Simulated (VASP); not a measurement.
Write the native input for VASP 6.6.1 that does the following.

* Task: single point
* Functional: PBEsol
* Potentials or basis: VASP PAW PBE potentials, release 64 (Rb_sv, Au)
* Cutoff: 520 eV
* k mesh: 10 × 10 × 10
* Occupations: gaussian, width 0.1 eV
* Spin: no spin polarisation
* Dipole correction: no
* Further INCAR settings: ALGO = Normal; EDIFF = 1e-07; NBANDS = 17

The structure of RbAu lies in POSCAR:

```
RbAu
1.0
    4.0231621816      0.0000000000      0.0000000000
    0.0000000000      4.0231621816      0.0000000000
    0.0000000000      0.0000000000      4.0231621816
Rb Au
1 1
Direct
    0.5000000000      0.5000000000      0.5000000000
    0.0000000000      0.0000000000      0.0000000000
```

The input as run:

INCAR

```
  ALGO = Normal
  EDIFF = 1E-7
  ENCUT = 520
  GGA = PS
  ISIF = 2
  ISMEAR = 0
  LASPH = T
  LCHARG = F
  LREAL = F
  LWAVE = F
  NBANDS = 17
  NELM = 60
  PREC = Accurate
  SIGMA = 0.1
```

KPOINTS

```
k-points
0
Gamma
  10 10 10
```

Potentials or basis: VASP PAW PBE potentials, release 64 (Rb_sv, Au).

Run with:

```sh
$ cat potpaw_PBE.64/Rb_sv/POTCAR potpaw_PBE.64/Au/POTCAR > POTCAR
$ mpirun -np 1 vasp_std > vasp.out
```

Results of the run:

```
Pressure               : 0.0 GPa
Band gap on the k mesh : none (metal or under the smearing width)
```

Caveat: the PAW data sets were made with another functional, which shifts forces and pressure a little.

Run time: 28 s on 1 thread of AMD EPYC 9R45 96-Core Processor (Zen 5), on a shared host, peak memory 0.18 GiB.
